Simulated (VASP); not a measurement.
# Lattice vibrations of ThSO

How does the lattice of ThSO vibrate? The start is a cell from a database of measured crystal structures.

Main program and level: VASP 6.6.1; PBEsol; plane waves and PAW (Th, S, O).

Report form: the programs' logs are mostly left out.

### 1. Starting point

Symmetry: P4/nmm, No. 129, tetragonal system. The conventional cell has a = 3.963 Å, b = 3.963 Å, c = 6.746 Å, α = 90.00°, β = 90.00°, γ = 90.00°. Nearest to Th lie 4 O at 2.40 Å and 6 S at 2.99 to 3.73 Å. Nearest to S lie 6 Th at 2.99 to 3.73 Å. Nearest to O lie 4 Th at 2.40 Å. Farther neighbours and most contacts between anions are not listed.

Coordinates:

```xyz
6
Lattice="3.9630 0.0000 0.0000 0.0000 3.9630 0.0000 0.0000 0.0000 6.7460" Properties=species:S:1:pos:R:3 pbc="T T T"
Th    0.0000    1.9815    1.3492
Th    1.9815    0.0000    5.3968
S     0.0000    1.9815    4.3647
S     1.9815    0.0000    2.3813
O     0.0000    0.0000    0.0000
O     1.9815    1.9815    0.0000
```

### 2. Relax the host

The cell keeps its measured volume, while shape and atoms relax.

INCAR

```
SYSTEM = ThSO
PREC = Accurate
ENCUT = 520
EDIFF = 1E-06
NELM = 120
ISMEAR = 0
SIGMA = 0.05
LREAL = .FALSE.
ALGO = Normal
GGA = PS
NBANDS = 30
LASPH = .TRUE.
LORBIT = 11
LWAVE = .FALSE.
LCHARG = .FALSE.
KPAR = 2
NCORE = 4
IBRION = 2
NSW = 40
ISIF = 4
EDIFFG = -0.02
POTIM = 0.4
```

POSCAR

```
ThSO
1.0
    3.9630000000      0.0000000000      0.0000000000
    0.0000000000      3.9630000000      0.0000000000
    0.0000000000      0.0000000000      6.7460000000
Th S O
2 2 2
Direct
    0.0000000000      0.5000000000      0.2000000000
    0.5000000000      0.0000000000      0.8000000000
    0.0000000000      0.5000000000      0.6470000000
    0.5000000000      0.0000000000      0.3530000000
    0.0000000000      0.0000000000      0.0000000000
    0.5000000000      0.5000000000      0.0000000000
```

KPOINTS

```
Automatic mesh
0
Gamma
5 5 3
0 0 0
```

Potentials, in the order of the species: Th, S and O (PBE family, release 64).

The run is started by

```bash
$ mpirun -np 8 vasp_std
```

The job ended after 22 s (8 MPI ranks of AMD EPYC 9R45, shared host; peak memory 1.2 GiB; 2.7 min of CPU time).

The gap is read on the k-mesh alone, so it is an upper bound where the band edges lie off the mesh. The PAW data sets were made with PBE, which is usual practice but a small mismatch for other functionals. The run keeps the 16 symmetry operations of its start, so it cannot find a distortion of lower symmetry.

The steps of the relaxation:

```tsv
step	energy less that of the first step (eV)	largest force (eV/Å)	pressure (GPa)	volume (Å³)
1	0.0000	0.4803	-2.63	105.95
2	-0.0162	0.3167	-2.53	105.95
3	-0.0230	0.2758	-2.37	105.95
4	-0.0285	0.0595	-2.67	105.95
5	-0.0288	0.0071	-2.76	105.95
6	-0.0289	0.0037	-2.75	105.95
```

```tsv
conventional cell, symmetrised	before	after	change
a (Å)	3.963	3.963	-0.0 %
b (Å)	3.963	3.963	-0.0 %
c (Å)	6.746	6.748	+0.0 %
volume (Å³/atom)	17.66	17.66	-0.0 %
```

The atoms that moved most (Å, as changes of fractional coordinates times the final cell):

```tsv
atom	dx	dy	dz	length
S4	0.000	0.000	0.058	0.058
S3	0.000	0.000	-0.058	0.058
```

Final coordinates:

```cif
data_structure
_symmetry_space_group_name_H-M 'P 1'
_symmetry_Int_Tables_number 1
_cell_length_a 3.9625
_cell_length_b 3.9625
_cell_length_c 6.7476
_cell_angle_alpha 90.000
_cell_angle_beta 90.000
_cell_angle_gamma 90.000
_cell_volume 105.95
loop_
_atom_site_label
_atom_site_type_symbol
_atom_site_fract_x
_atom_site_fract_y
_atom_site_fract_z
_atom_site_occupancy
Th1 Th 0.00000 0.50000 0.19943 1
Th2 Th 0.50000 0.00000 0.80057 1
S3 S 0.00000 0.50000 0.63840 1
S4 S 0.50000 0.00000 0.36160 1
O5 O 0.00000 0.00000 0.00000 1
O6 O 0.50000 0.50000 0.00000 1
```

A gap read on the k-mesh alone can miss the band edges.

Numbers from this step:

```yaml
electronic_cycles: 50
electrons: 48
free_energy_toten: -54.0524 eV
fermi_energy: 6.763 eV
pressure: -2.751 GPa
labelled_metallic_from_the_levels_on_this_mesh: no
gap_on_the_k_mesh: 0.9830 eV
least_direct_gap_on_the_k_mesh: 0.9830 eV
```

The run ended after 6 ionic steps, 0.029 eV below its first step, once the forces on the free atoms met EDIFFG = -0.02.

### 3. Tight relaxation

The cell keeps its measured volume, while shape and atoms relax. Force constants are second derivatives, so the residual forces must be far smaller than usual.

INCAR

```
SYSTEM = ThSO
PREC = Accurate
ENCUT = 480
EDIFF = 1E-08
NELM = 120
ISMEAR = 0
SIGMA = 0.05
LREAL = .FALSE.
ALGO = Fast
GGA = PS
NBANDS = 30
LASPH = .TRUE.
LORBIT = 11
LWAVE = .FALSE.
LCHARG = .FALSE.
KPAR = 2
NCORE = 4
IBRION = 1
NSW = 30
ISIF = 4
EDIFFG = -0.002
POTIM = 0.4
```

POSCAR

```
ThSO
1.0
    3.9625165346      0.0000000000      0.0000000000
    0.0000000000      3.9625165346      0.0000000000
    0.0000000000      0.0000000000      6.7476462550
Th S O
2 2 2
Direct
    0.0000000000      0.5000000000      0.1994316068
    0.5000000000      0.0000000000      0.8005683932
    0.0000000000      0.5000000000      0.6384002109
    0.5000000000      0.0000000000      0.3615997891
    0.0000000000      0.0000000000      0.0000000000
    0.5000000000      0.5000000000      0.0000000000
```

KPOINTS

```
Automatic mesh
0
Gamma
7 7 4
0 0 0
```

The run is started by

```bash
$ mpirun -np 8 vasp_std
```

It took 53 s on 8 MPI ranks; peak memory 1.3 GiB; 6.9 min of CPU time.

Little changed from the start: no atom moved by 0.005 Å and no cell edge by 0.1 %.

This step gave:

```
electronic cycles              : 99
free energy (TOTEN)            : -54.0537 eV
Fermi energy                   : 6.804 eV
pressure                       : -2.864 GPa
gap on the k-mesh              : 0.9812 eV
least direct gap on the k-mesh : 0.9812 eV
```

The run ended after 3 ionic steps, 0.000 eV below its first step, once the forces on the free atoms met EDIFFG = -0.002.

### 4. Born charges and dielectric tensor

In a polar insulator long-range dipole fields split longitudinal from transverse optical modes; these two tensors supply that term.

INCAR

```
SYSTEM = ThSO
PREC = Accurate
ENCUT = 480
EDIFF = 1E-08
NELM = 120
ISMEAR = 0
SIGMA = 0.05
LREAL = .FALSE.
ALGO = Normal
GGA = PS
NBANDS = 30
LASPH = .TRUE.
LWAVE = .FALSE.
LCHARG = .FALSE.
KPAR = 2
LEPSILON = .TRUE.
```

POSCAR

```
ThSO
1.0
    3.9606795921      0.0000000000      0.0000000000
    0.0000000000      3.9606795921      0.0000000000
    0.0000000000      0.0000000000      6.7539067526
Th S O
2 2 2
Direct
    0.0000000000      0.5000000000      0.1993947076
    0.5000000000      0.0000000000      0.8006052924
    0.0000000000      0.5000000000      0.6384041379
    0.5000000000      0.0000000000      0.3615958621
    0.0000000000      0.0000000000      0.0000000000
    0.5000000000      0.5000000000      0.0000000000
```

KPOINTS is that of step 3.

The run is started by

```bash
$ mpirun -np 8 vasp_std
```

The job ended after 4.1 min (8 MPI ranks; peak memory 2.2 GiB; 33 min of CPU time).

Energies printed during the response cycles are not total energies of the cell. With a direct gap this small, the dielectric response converges slowly with the mesh, so tensor and charges are uncertain; a mesh that holds the point of the least gap tends to give too large a tensor.

This step gave:

| Item | Value |
| --- | --- |
| Fermi energy | 6.831 eV |

Electronic dielectric tensor with local fields:

```
7.65 0.00 0.00
0.00 7.65 0.00
0.00 0.00 7.13
```

Born effective charge (e), principal values of the symmetric part by kind of site:

```tsv
atom	atoms with these values	low	middle	high	mean
Th1	2	5.76	5.83	5.83	5.81
S3	2	-2.79	-2.79	-2.18	-2.58
O5	2	-3.58	-3.04	-3.04	-3.22
```

In full for O5:

```
-3.04  0.00  0.00
 0.00 -3.04  0.00
 0.00  0.00 -3.58
```

### 5. Force constants in the supercell

System of this step: ThSO. The cell holds 48 atoms: 16 Th, 16 S and 16 O. Cell: a = 8.774 Å, b = 8.774 Å, c = 17.549 Å, α = 126.3°, β = 126.3°, γ = 79.3°. It derives from ThSO.

Each independent atom is moved by 0.015 Å both ways; the forces give the force constants out to half the supercell.

INCAR

```
SYSTEM = ThSO
PREC = Accurate
ENCUT = 480
EDIFF = 1E-07
NELM = 120
ISMEAR = 0
SIGMA = 0.05
LREAL = Auto
ALGO = Fast
GGA = PS
NBANDS = 232
LASPH = .TRUE.
LWAVE = .FALSE.
LCHARG = .FALSE.
KPAR = 8
IBRION = 6
NSW = 1
NFREE = 2
POTIM = 0.015
ISIF = 0
ADDGRID = .TRUE.
```

POSCAR

```
ThSO
1.0
   -3.9606795921      3.9606795921      6.7539067526
    3.9606795921     -3.9606795921      6.7539067526
    7.9213591842      7.9213591842    -13.5078135052
Th S O
16 16 16
Direct
    0.3496973538      0.0996973538      0.1250000000
    0.8496973538      0.5996973538      0.1250000000
    0.8496973538      0.0996973538      0.3750000000
    0.3496973538      0.5996973538      0.3750000000
    0.3496973538      0.0996973538      0.6250000000
    0.8496973538      0.5996973538      0.6250000000
    0.8496973538      0.0996973538      0.8750000000
    0.3496973538      0.5996973538      0.8750000000
    0.4003026462      0.6503026462      0.1250000000
    0.9003026462      0.1503026462      0.1250000000
    0.9003026462      0.6503026462      0.3750000000
    0.4003026462      0.1503026462      0.3750000000
    0.4003026462      0.6503026462      0.6250000000
    0.9003026462      0.1503026462      0.6250000000
    0.9003026462      0.6503026462      0.8750000000
    0.4003026462      0.1503026462      0.8750000000
    0.5692020689      0.3192020689      0.1250000000
    0.0692020690      0.8192020689      0.1250000000
    0.0692020690      0.3192020689      0.3750000000
    0.5692020689      0.8192020689      0.3750000000
    0.5692020689      0.3192020689      0.6250000000
    0.0692020689      0.8192020689      0.6250000000
    0.0692020689      0.3192020689      0.8750000000
    0.5692020689      0.8192020689      0.8750000000
    0.1807979311      0.4307979310      0.1250000000
    0.6807979311      0.9307979310      0.1250000000
    0.6807979311      0.4307979310      0.3750000000
    0.1807979311      0.9307979310      0.3750000000
    0.1807979310      0.4307979310      0.6250000000
    0.6807979311      0.9307979310      0.6250000000
    0.6807979310      0.4307979310      0.8750000000
    0.1807979310      0.9307979310      0.8750000000
    0.0000000000      0.0000000000      0.0000000000
    0.5000000000      0.5000000000      0.0000000000
    0.5000000000      0.0000000000      0.2500000000
    0.0000000000      0.5000000000      0.2500000000
    0.0000000000      0.0000000000      0.5000000000
    0.5000000000      0.5000000000      0.5000000000
    0.5000000000      0.0000000000      0.7500000000
    0.0000000000      0.5000000000      0.7500000000
    0.2500000000      0.2500000000      0.2500000000
    0.7500000000      0.7500000000      0.2500000000
    0.7500000000      0.2500000000      0.5000000000
    0.2500000000      0.7500000000      0.5000000000
    0.2500000000      0.2500000000      0.7500000000
    0.7500000000      0.7500000000      0.7500000000
    0.7500000000      0.2500000000      0.0000000000
    0.2500000000      0.7500000000      0.0000000000
```

KPOINTS

```
Automatic mesh
0
Gamma
3 3 3
0 0 0
```

The run is started by

```bash
$ mpirun -np 8 vasp_std
```

Run time: 3.5 h. Hardware: 8 MPI ranks.

The run was stopped at its time limit, so it gives no result of its own.

### 6. Outcome

* result: none

In words: The session ends without its result: «force constants in the supercell» met its time limit.

[Lines on the potential files, build, host, timing and source positions are cut from VASP's logs without a mark.]

[Logs are printed without paths, hosts, clocks, repeated set-up lines and the standing remarks that a program may print on its own settings, such as how far it seeks lower states.]

[Hosts, paths, dates, database ids (printed as entryN), source tags and the programs' standing remarks are cut or masked in the printed files.]

[Runs that stopped without an error message from VASP are left out.]
